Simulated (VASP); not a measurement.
Set up this calculation in VASP 6.6.1, as the native input.

* Task: single point
* Functional: PBE
* Potentials or basis: VASP PAW PBE potentials, release 64 (Ir, O, Ba_sv, Sr_sv)
* Cutoff: 520 eV
* k mesh: 3 × 3 × 3
* Occupations: gaussian, width 0.1 eV
* Spin: no spin polarisation
* Dipole correction: no
* Further INCAR settings: ALGO = Normal; EDIFF = 1e-06; NBANDS = 44

The structure of Ba2SrIrO5 (a cell with a defect) lies in POSCAR:

```
Ba2SrIrO5
1.0
    5.9749094600      0.0000003700      0.0000002600
    2.9439990600      5.1992703900      0.0000003900
    2.9439990600      1.7162018400      4.9078573600
Ir O Ba Sr
1 5 2 1
Direct
    0.4945079483      0.5057512641      0.5335370371
    0.7510346530      0.7154731431      0.3078597064
    0.1879666352      0.8288951460      0.6144271128
    0.7105718103      0.2703794751      0.7590317804
    0.2360236102      0.2952386898      0.7786625697
    0.3540626164      0.6596823936      0.2256405534
    0.2657038340      0.2553260089      0.2406913536
    0.7610699727      0.7282045238      0.7567201419
    0.0355059012     -0.0326789793     -0.0069013816
```

These files were run (other wordings do the same):

INCAR

```
SYSTEM = Ba2SrIrO5
ALGO = Normal ; EDIFF = 1E-6
ENCUT = 520 ; GGA = PE
ISIF = 2 ; ISMEAR = 0
LASPH = .TRUE. ; LCHARG = .TRUE.
LELF = .TRUE. ; LREAL = .FALSE.
LVHAR = .TRUE. ; LWAVE = .FALSE.
NBANDS = 44 ; NELM = 100
PREC = Accurate ; SIGMA = 0.1
```

KPOINTS

```
k-points
0
G
  3 3 3
  0 0 0
```

Potentials or basis: VASP PAW PBE potentials, release 64 (Ir, O, Ba_sv, Sr_sv).

Command:

```bash
$ cat potpaw_PBE.64/Ir/POTCAR potpaw_PBE.64/O/POTCAR potpaw_PBE.64/Ba_sv/POTCAR potpaw_PBE.64/Sr_sv/POTCAR > POTCAR
$ mpirun -np 1 vasp_std > vasp.out
```

It gave:

```
Pressure               : 7.5 GPa
Largest force          : 0.272 eV/Å
Band gap on the k mesh : none (metal or under the smearing width)
```

Caveat: the k mesh is coarse (spacing up to 0.43 Å⁻¹), so the values aren't converged; an odd number of electrons without spin polarisation forces a metal; a magnetic or distorted state may lie lower.

Run time: 2.1 min on 1 thread of Intel(R) Xeon(R) Platinum 8375C CPU @ 2.90GHz (Ice Lake) (shared host), peak memory 0.38 GiB.
